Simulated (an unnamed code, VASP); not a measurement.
# BN: VASP beside the unnamed code

Aim: how closely do two programs agree when they are given the same cell, functional and k mesh? The cell is taken from a series of runs on this material, whose earlier steps may have relaxed, scaled, displaced or heated it; both programs get it as it stands.

Main program and level: unnamed code; plane waves, with VASP 6.6.1 beside it; PBE.

## 1. Starting point

The structure is tetragonal, space group I-4m2 (No. 119). Conventional cell: a = 2.578 Å, b = 2.578 Å, c = 3.515 Å, α = 90.00°, β = 90.00°, γ = 90.00°. Nearest to B lie 4 N at 1.56 Å. Nearest to N lie 4 B at 1.56 Å. Farther neighbours and most contacts between anions are not listed.

Structure file:

```xyz
2
Lattice="0.0000 1.8227 1.7577 1.8227 0.0000 1.7577 1.8227 1.8227 0.0000" Properties=species:S:1:pos:R:3 pbc="T T T"
B     0.0000    0.0000    0.0000
N     0.9114    0.9114    0.8788
```

## 2. VASP: zone-centre phonons, PBE, pair 1

Second derivatives magnify differences that forces hide, and they need a tight electronic threshold.

Lines of VASP's logs that name or quote its potential files are left out.

The input, INCAR:

```
SYSTEM = BN
PREC = Accurate
ENCUT = 600
EDIFF = 1E-08
NELM = 120
ISMEAR = 0
SIGMA = 0.01
LREAL = .FALSE.
ALGO = Normal
GGA = PE
NBANDS = 10
LORBIT = 11
LWAVE = .FALSE.
LCHARG = .FALSE.
ISIF = 2
IBRION = 8
LEPSILON = .TRUE.
LASPH = .TRUE.
GGA_COMPAT = .FALSE.
EFERMI = MIDGAP
KPAR = 2
```

The input, POSCAR:

```
BN
1.0
    0.0000000000      1.8227380043      1.7576815435
    1.8227380043      0.0000000000      1.7576815435
    1.8227380043      1.8227380043      0.0000000000
B N
1 1
Direct
    0.0000000000      0.0000000000      0.0000000000
    0.2500000000      0.2500000000      0.2500000000
```

The input, KPOINTS:

```
Automatic mesh
0
Gamma
12 12 12
0 0 0
```

PAW data sets: B and N (PBE family, release 64).

The run is started by

```bash
> mpirun -np 2 vasp_std
```

Numbers of over 12 decimals in the logs are rounded to 6 here.

Log:

```text
[banner, memory and clock lines left out]
running    2 mpi-ranks, on    1 nodes
 distrk:  each k-point on    1 cores,    2 groups
 distr:  one band on    1 cores,    1 groups

 POSCAR found type information on POSCAR B N
 POSCAR found :  2 types and       2 ions
 LDA part: xc-table for (Slater+PW92), standard interpolation
 POSCAR, INCAR and KPOINTS ok, starting setup
 FFT: planning ... GRIDC
 FFT: planning ... GRID_SOFT
 FFT: planning ... GRID
 WAVECAR not read
 entering main loop
       N       E                     dE             d eps       ncg     rms          rms(c)
DAV:   1     0.145836052314E+02    0.14584E+02   -0.54842E+03  3300   0.892E+02
DAV:   2    -0.177991004567E+02   -0.32383E+02   -0.31193E+02  4008   0.196E+02
DAV:   3    -0.184118023460E+02   -0.61270E+00   -0.61147E+00  3916   0.234E+01
DAV:   4    -0.184126957256E+02   -0.89338E-03   -0.89334E-03  3582   0.929E-01
DAV:   5    -0.184126965785E+02   -0.85290E-06   -0.85289E-06  3786   0.303E-02    0.675E+00
DAV:   6    -0.175195429860E+02    0.89315E+00   -0.30346E+00  4168   0.115E+01    0.329E+00
DAV:   7    -0.174438893785E+02    0.75654E-01   -0.10149E-01  3588   0.285E+00    0.191E+00
DAV:   8    -0.174292140806E+02    0.14675E-01   -0.38207E-02  3734   0.154E+00    0.201E-01
DAV:   9    -0.174294317676E+02   -0.21769E-03   -0.80170E-04  3536   0.271E-01    0.795E-02
DAV:  10    -0.174295083717E+02   -0.76604E-04   -0.11272E-04  3594   0.103E-01    0.151E-02
DAV:  11    -0.174295132486E+02   -0.48769E-05   -0.83838E-06  3838   0.256E-02    0.939E-03
DAV:  12    -0.174295132880E+02   -0.39479E-07   -0.15572E-06  3696   0.964E-03    0.641E-04
DAV:  13    -0.174295132876E+02    0.40711E-09   -0.26049E-08  3678   0.169E-03
   1 F= -.17429513E+02 E0= -.17429513E+02  d E =0.000000E+00
 Linear response reoptimize wavefunctions to high precision
DAV:   1    -0.174295133048E+02   -0.17147E-07   -0.26734E-09  3604   0.478E-04
DAV:   2    -0.174295133048E+02   -0.34106E-12   -0.10759E-11  1952   0.384E-05
 Linear response G [H, r] |phi>, progress :
  Direction:   1
       N       E                     dE             d eps       ncg     rms
RMM:   1    -0.340519723935E+02   -0.34052E+02    0.41056E-01  7557   0.540E+01
RMM:   2    -0.306920703323E+02    0.33599E+01   -0.10362E+00  5184   0.110E+01
RMM:   3    -0.307004268847E+02   -0.83566E-02    0.42894E-04  5497   0.514E-01
RMM:   4    -0.307008567707E+02   -0.42989E-03    0.28787E-04  5784   0.331E-02
RMM:   5    -0.307008855027E+02   -0.28732E-04    0.18991E-05  5652   0.285E-03
RMM:   6    -0.307008873269E+02   -0.18242E-05    0.92731E-07  4980   0.462E-04
RMM:   7    -0.307008874733E+02   -0.14638E-06   -0.52680E-07  4162   0.295E-04
RMM:   8    -0.307008874777E+02   -0.43647E-08   -0.58262E-07  4052   0.286E-04
RMM:   9    -0.307008874784E+02   -0.75090E-09   -0.59520E-07  3888   0.286E-04
RMM:  10    -0.307008874792E+02   -0.80706E-09   -0.59569E-07  3509   0.286E-04
 Linear response G [H, r] |phi>, progress :
  Direction:   2
       N       E                     dE             d eps       ncg     rms
RMM:   1    -0.293738973873E+02   -0.29374E+02    0.30518E+01  7404   0.525E+01
RMM:   2    -0.283603886186E+02    0.10135E+01   -0.89533E-01  5161   0.102E+01
RMM:   3    -0.283667827012E+02   -0.63941E-02   -0.36705E-03  5492   0.491E-01
RMM:   4    -0.283668299103E+02   -0.47209E-04    0.84624E-07  5836   0.321E-02
RMM:   5    -0.283668317108E+02   -0.18005E-05    0.91746E-07  5646   0.281E-03
RMM:   6    -0.283668318039E+02   -0.93058E-07    0.18237E-07  5053   0.441E-04
RMM:   7    -0.283668318107E+02   -0.67783E-08    0.12009E-07  4173   0.275E-04
RMM:   8    -0.283668318098E+02    0.81796E-09   -0.18762E-08  4088   0.266E-04
 Linear response G [H, r] |phi>, progress :
  Direction:   3
       N       E                     dE             d eps       ncg     rms
RMM:   1    -0.319439631181E+02   -0.31944E+02    0.16502E+01  7353   0.536E+01
RMM:   2    -0.295438266717E+02    0.24001E+01   -0.96426E-01  5142   0.106E+01
RMM:   3    -0.295513689765E+02   -0.75423E-02   -0.37613E-03  5456   0.506E-01
RMM:   4    -0.295514193033E+02   -0.50327E-04   -0.11589E-05  5818   0.329E-02
RMM:   5    -0.295514201107E+02   -0.80741E-06    0.74755E-08  5600   0.285E-03
RMM:   6    -0.295514201532E+02   -0.42456E-07   -0.15116E-07  4984   0.407E-04
RMM:   7    -0.295514201563E+02   -0.31360E-08   -0.18578E-07  4082   0.228E-04
RMM:   8    -0.295514201525E+02    0.38175E-08   -0.18001E-07  3968   0.217E-04
RMM:   9    -0.295514201525E+02   -0.22112E-10   -0.17875E-07  3691   0.217E-04
RMM:  10    -0.295514201533E+02   -0.83301E-09   -0.18003E-07  3422   0.217E-04
 Linear response to external field (no local field effect), progress :
  Direction:   1
       N       E                     dE             d eps       ncg     rms          rms(c)
RMM:   1    -0.132162654604E+00   -0.13216E+00   -0.41453E-01  7340   0.211E+00
RMM:   2    -0.132811792915E+00   -0.64914E-03   -0.41306E-04  5270   0.195E-01
[...]
Linear response to external field (no local field effect), progress :
  Direction:   2
       N       E                     dE             d eps       ncg     rms          rms(c)
RMM:   1    -0.108868675087E+00   -0.10887E+00   -0.32081E-01  7337   0.196E+00
RMM:   2    -0.109418154111E+00   -0.54948E-03   -0.35239E-04  5265   0.184E-01
[...]
change of polarisation eV/A/(eV/A) component  2 :     0.027     0.236     0.002
 dielectric tensor                  component  2 :     0.426     4.657     0.027
 Linear response to external field, progress :
  Direction:   3
       N       E                     dE             d eps       ncg     rms          rms(c)
RMM:   1    -0.114900485882E+00   -0.11490E+00   -0.33924E-01 12430   0.200E+00
RMM:   2    -0.115551761700E+00   -0.65128E-03   -0.39821E-04  9059   0.190E-01    0.572E-01
RMM:   3    -0.114825866678E+00    0.72590E-03   -0.87679E-04  9179   0.230E-01    0.345E-01
RMM:   4    -0.120845278386E+00   -0.60194E-02   -0.12658E-03  9207   0.285E-01    0.462E-02
RMM:   5    -0.121757516016E+00   -0.91224E-03   -0.22198E-05  9251   0.411E-02    0.432E-03
RMM:   6    -0.121788079769E+00   -0.30564E-04   -0.13590E-07  9475   0.369E-03    0.240E-03
RMM:   7    -0.121813873335E+00   -0.25794E-04   -0.11388E-07  9289   0.344E-03    0.142E-04
RMM:   8    -0.121814436933E+00   -0.56360E-06   -0.24246E-10  8274   0.109E-04    0.437E-05
RMM:   9    -0.121814426065E+00    0.10868E-07   -0.18153E-10  7684   0.974E-05    0.613E-06
 change of polarisation eV/A/(eV/A) component  3 :     0.063     0.008     0.225
 dielectric tensor                  component  3 :     0.971     0.125     4.492
 Linear response DOF=           4
 Linear response progress:
  Degree of freedom:   1/  4
       N       E                     dE             d eps       ncg     rms          rms(c)
RMM:   1    -0.415736125595E-01   -0.41574E-01   -0.23302E-02 24414   0.146E+00
RMM:   2    -0.361558552199E-01    0.54178E-02   -0.96776E-04 14673   0.340E-01    0.141E-01
RMM:   3    -0.361392536115E-01    0.16602E-04   -0.87732E-05 15471   0.760E-02    0.798E-02
RMM:   4    -0.364141447882E-01   -0.27489E-03   -0.11848E-04 15483   0.884E-02    0.788E-03
RMM:   5    -0.363960799813E-01    0.18065E-04   -0.10434E-06 15760   0.109E-02    0.118E-03
RMM:   6    -0.363911944619E-01    0.48855E-05   -0.59678E-10 15922   0.125E-03    0.482E-04
RMM:   7    -0.363877977245E-01    0.33967E-05   -0.48164E-09 15959   0.820E-04    0.699E-05
RMM:   8    -0.363878707227E-01   -0.72998E-07    0.40184E-09 16138   0.755E-05    0.111E-05
RMM:   9    -0.363878184734E-01    0.52249E-07    0.29523E-09 16262   0.209E-05    0.231E-06
RMM:  10    -0.363878182826E-01    0.19080E-09    0.28677E-09 14816   0.115E-05    0.442E-07
 first order change of Fermi-energy  -0.14093E-04
 force on displaced ion       1 direction 1 : -24.497  -0.000  -0.000
 Born effective charge ion    1 direction 1 :   1.940   0.000   0.000
 Linear response progress:
  Degree of freedom:   2/  4
       N       E                     dE             d eps       ncg     rms          rms(c)
RMM:   1    -0.401654828336E-01   -0.40165E-01   -0.22467E-02 13752   0.141E+00
RMM:   2    -0.356279706630E-01    0.45375E-02   -0.83771E-04  8617   0.320E-01    0.135E-01
RMM:   3    -0.356150370051E-01    0.12934E-04   -0.70658E-05  8970   0.708E-02    0.772E-02
RMM:   4    -0.358658092759E-01   -0.25077E-03   -0.10478E-04  8989   0.849E-02    0.703E-03
RMM:   5    -0.358424972751E-01    0.23312E-04   -0.10214E-06  9181   0.104E-02    0.107E-03
RMM:   6    -0.358375835534E-01    0.49137E-05   -0.70070E-09  9266   0.119E-03    0.431E-04
RMM:   7    -0.358345818323E-01    0.30017E-05   -0.41650E-09  9345   0.725E-04    0.683E-05
RMM:   8    -0.358346414435E-01   -0.59611E-07   -0.61531E-11  9382   0.811E-05    0.859E-06
RMM:   9    -0.358346015145E-01    0.39929E-07   -0.38281E-10  9505   0.185E-05    0.249E-06
RMM:  10    -0.358346016853E-01   -0.17079E-09   -0.13132E-09  8570   0.108E-05    0.474E-07
 first order change of Fermi-energy   0.96504E-04
 force on displaced ion       1 direction 3 :   0.000   0.000 -25.447
 Born effective charge ion    1 direction 3 :   0.000   0.000   1.841
 Linear response progress:
  Degree of freedom:   3/  4
       N       E                     dE             d eps       ncg     rms          rms(c)
RMM:   1    -0.232573331596E+00   -0.23257E+00    0.12777E-01 20072   0.337E+00
RMM:   2    -0.227444164646E+00    0.51292E-02   -0.24262E-03 14486   0.545E-01    0.227E-01
RMM:   3    -0.228583407387E+00   -0.11392E-02   -0.39923E-04 14194   0.163E-01    0.123E-01
RMM:   4    -0.230784778465E+00   -0.22014E-02   -0.38622E-04 13784   0.162E-01    0.248E-02
RMM:   5    -0.230853343534E+00   -0.68565E-04   -0.78048E-06 15943   0.313E-02    0.151E-03
RMM:   6    -0.230866816960E+00   -0.13473E-04   -0.76819E-08 15442   0.199E-03    0.585E-04
RMM:   7    -0.230861585695E+00    0.52313E-05   -0.12518E-08 16036   0.785E-04    0.589E-05
RMM:   8    -0.230861862114E+00   -0.27642E-06   -0.26398E-09 14944   0.767E-05    0.298E-05
RMM:   9    -0.230861723932E+00    0.13818E-06   -0.24026E-09 16125   0.633E-05    0.306E-06
RMM:  10    -0.230861736214E+00   -0.12281E-07   -0.24245E-09 15228   0.217E-05    0.769E-07
RMM:  11    -0.230861741197E+00   -0.49833E-08   -0.24382E-09 14198   0.205E-05    0.899E-08
 first order change of Fermi-energy   0.41377E-04
 force on displaced ion       2 direction 1 : -24.500   0.000   0.000
 Born effective charge ion    2 direction 1 :  -1.939   0.000   0.000
 Linear response progress:
  Degree of freedom:   4/  4
       N       E                     dE             d eps       ncg     rms          rms(c)
RMM:   1    -0.232314385850E+00   -0.23231E+00    0.11694E-01 11586   0.334E+00
RMM:   2    -0.227496354243E+00    0.48180E-02   -0.24004E-03  8575   0.540E-01    0.220E-01
RMM:   3    -0.228665261899E+00   -0.11689E-02   -0.36855E-04  8254   0.157E-01    0.119E-01
RMM:   4    -0.230842807109E+00   -0.21775E-02   -0.35323E-04  8011   0.155E-01    0.248E-02
RMM:   5    -0.230927763525E+00   -0.84956E-04   -0.73625E-06  9262   0.302E-02    0.148E-03
RMM:   6    -0.230938741597E+00   -0.10978E-04   -0.53158E-08  9004   0.186E-03    0.574E-04
RMM:   7    -0.230933574405E+00    0.51672E-05   -0.73166E-09  9338   0.784E-04    0.567E-05
RMM:   8    -0.230933861150E+00   -0.28674E-06   -0.13142E-09  8791   0.783E-05    0.285E-05
RMM:   9    -0.230933759987E+00    0.10116E-06   -0.13213E-09  9431   0.631E-05    0.299E-06
RMM:  10    -0.230933769940E+00   -0.99531E-08   -0.12281E-09  8941   0.234E-05    0.114E-06
 first order change of Fermi-energy   0.93108E-03
 force on displaced ion       2 direction 3 :   0.000   0.000 -25.448
 Born effective charge ion    2 direction 3 :   0.000   0.000  -1.840
 Born effective charges drift removed
 Linear response finished
```

From OUTCAR (step 2):

```text
ion  position               nearest neighbor table
   1  0.000  0.000  0.000-   2 1.56   2 1.56   2 1.56   2 1.56
   2  0.250  0.250  0.250-   1 1.56   1 1.56   1 1.56   1 1.56

  LATTYP: Found a body centered tetragonal cell.
 ALAT       =     2.5777408063
 C/A-ratio  =     1.3637379982

 Subroutine GETGRP returns: Found  8 space group operations
 (whereof  8 operations were pure point group operations)

The static configuration has the point symmetry D_2d.

 Found    163 irreducible k-points:

   k-points           NKPTS =    163   k-points in BZ     NKDIM =    163   number of bands    NBANDS=     10

   dimension x,y,z NGX =    20 NGY =   20 NGZ =   24
   dimension x,y,z NGXF=    40 NGYF=   40 NGZF=   48

   ENCUT  =  600.0 eV  44.10 Ry    6.64 a.u.   5.06  5.06  5.15*2*pi/ulx,y,z

   NELECT =       8.0000    total number of electrons

 k-points in reciprocal lattice and weights: Automatic mesh
   0.00000000  0.00000000  0.00000000       0.001
   0.08333333 -0.00000000  0.00000000       0.005
   0.16666667  0.00000000  0.00000000       0.005
   0.25000000 -0.00000000  0.00000000       0.005
   0.33333333  0.00000000  0.00000000       0.005
   0.41666667 -0.00000000  0.00000000       0.005
   0.50000000 -0.00000000  0.00000000       0.002
   0.08333333  0.08333333  0.00000000       0.001
   0.16666667  0.08333333  0.00000000       0.005
[...]
-0.33333333  0.16666667  0.50000000       0.002
  -0.25000000  0.25000000  0.50000000       0.001

 average (electrostatic) potential at core
       1 -24.3237       2 -60.2545

  Total        0.0164951      0.0164951      1.5790835      0.0000000      0.0000000      0.0000000
  in kB        2.2628093      2.2628093    216.6192223      0.0000000      0.0000000      0.0000000
  external PRESSURE =      73.7149469 kB  Pullay stress =       0.0000000 kB

  energy-cutoff  :      600.00
  volume of cell :       11.68
      direct lattice vectors                 reciprocal lattice vectors
     0.000000000  1.822738004  1.757681543    -0.274312599  0.274312599  0.284465637
     1.822738004  0.000000000  1.757681543     0.274312599 -0.274312599  0.284465637
     1.822738004  1.822738004  0.000000000     0.274312599  0.274312599 -0.284465637

 POSITION                                       TOTAL-FORCE (eV/Angst)
 -----------------------------------------------------------------------------------
      0.00000      0.00000      0.00000        -0.000000     -0.000000      0.000000
      0.91137      0.91137      0.87884         0.000000      0.000000     -0.000000
 -----------------------------------------------------------------------------------
    total drift:                                0.000001      0.000001     -0.000001

 MACROSCOPIC STATIC DIELECTRIC TENSOR (including local field effects in DFT)
 ------------------------------------------------------
           4.657368     0.000000     0.000000
           0.000000     4.657368     0.000000
          -0.000000    -0.000000     4.491994
 ------------------------------------------------------

 PIEZOELECTRIC TENSOR (including local field effects)  for field in x, y, z        (C/m^2)
          XX          YY          ZZ          XY          YZ          ZX
  --------------------------------------------------------------------------------
  x     0.00000     0.00000     0.00000     0.00000    -1.03473     0.00000
  y     0.00000     0.00000     0.00000     0.00000     0.00000    -1.03473
  z     0.00000     0.00000     0.00000    -1.04514     0.00000     0.00000

 BORN EFFECTIVE CHARGES (including local field effects) (in |e|, cummulative output)
 ---------------------------------------------------------------------------------
 ion    1
    1     1.93928     0.00000     0.00000
    2     0.00000     1.93928     0.00000
    3     0.00000     0.00000     1.84032
 ion    2
    1    -1.93928     0.00000    -0.00000
    2     0.00000    -1.93928    -0.00000
    3     0.00000     0.00000    -1.84032

 Eigenvectors and eigenvalues of the dynamical matrix
 ----------------------------------------------------

   1 f  =   31.929566 THz   200.619383 2PiTHz 1065.055694 cm-1   132.050017 meV
             X         Y         Z           dx          dy          dz
      0.000000  0.000000  0.000000    -0.000000   -0.000000    0.751178
      0.911369  0.911369  0.878841    -0.000000   -0.000000   -0.660099

   2 f  =   31.328285 THz   196.841418 2PiTHz 1044.999094 cm-1   129.563317 meV
             X         Y         Z           dx          dy          dz
      0.000000  0.000000  0.000000     0.751162    0.000000    0.000000
      0.911369  0.911369  0.878841    -0.660118    0.000000    0.000000

   3 f  =   31.328285 THz   196.841418 2PiTHz 1044.999094 cm-1   129.563317 meV
             X         Y         Z           dx          dy          dz
      0.000000  0.000000  0.000000     0.000000   -0.751162   -0.000000
      0.911369  0.911369  0.878841     0.000000    0.660118    0.000000

   4 f/i=    0.000465 THz     0.002923 2PiTHz    0.015520 cm-1     0.001924 meV
             X         Y         Z           dx          dy          dz
      0.000000  0.000000  0.000000     0.000000   -0.000000    0.660099
      0.911369  0.911369  0.878841     0.000000   -0.000000    0.751178

   5 f/i=    0.001242 THz     0.007803 2PiTHz    0.041424 cm-1     0.005136 meV
             X         Y         Z           dx          dy          dz
      0.000000  0.000000  0.000000     0.184129   -0.633918   -0.000000
      0.911369  0.911369  0.878841     0.209524   -0.721349   -0.000000

   6 f/i=    0.001242 THz     0.007803 2PiTHz    0.041424 cm-1     0.005136 meV
             X         Y         Z           dx          dy          dz
      0.000000  0.000000  0.000000    -0.633918   -0.184129   -0.000000
      0.911369  0.911369  0.878841    -0.721349   -0.209524   -0.000000

 MACROSCOPIC STATIC DIELECTRIC TENSOR IONIC CONTRIBUTION
 ------------------------------------------------------
           2.378412    -0.000000     0.000000
          -0.000000     2.378412    -0.000000
           0.000000    -0.000000     2.061979
 ------------------------------------------------------

 ELASTIC MODULI CONTR FROM IONIC RELAXATION (kBar)
 Direction    XX          YY          ZZ          XY          YZ          ZX
 --------------------------------------------------------------------------------
 XX           0.0000      0.0000      0.0000      0.0000      0.0000      0.0000
 YY           0.0000      0.0000      0.0000      0.0000      0.0000      0.0000
 ZZ           0.0000      0.0000      0.0000      0.0000      0.0000      0.0000
 XY           0.0000      0.0000      0.0000    -33.5573      0.0000      0.0000
 YZ           0.0000      0.0000      0.0000      0.0000    -23.2442      0.0000
 ZX           0.0000      0.0000      0.0000      0.0000      0.0000    -26.8515
 --------------------------------------------------------------------------------

 PIEZOELECTRIC TENSOR IONIC CONTR  for field in x, y, z        (C/m^2)
          XX          YY          ZZ          XY          YZ          ZX
  --------------------------------------------------------------------------------
  x     0.00000     0.00000     0.00000     0.00000     0.22125    -0.00000
  y     0.00000     0.00000     0.00000    -0.00000     0.00000     0.23779
  z     0.00000     0.00000     0.00000     0.24752     0.00000    -0.00000
```

(Continued in part 2 of 2.)

[Lines on the potential files, build, host, timing and source positions are cut from VASP's logs without a mark.]

[Logs are printed without paths, hosts, clocks, repeated set-up lines and the standing remarks that a program may print on its own settings, such as how far it seeks lower states.]

[Hosts, paths, dates, database ids (printed as entryN), source tags and the programs' standing remarks are cut or masked in the printed files.]

[VASP runs that did not converge can be left out without a line of their own.]
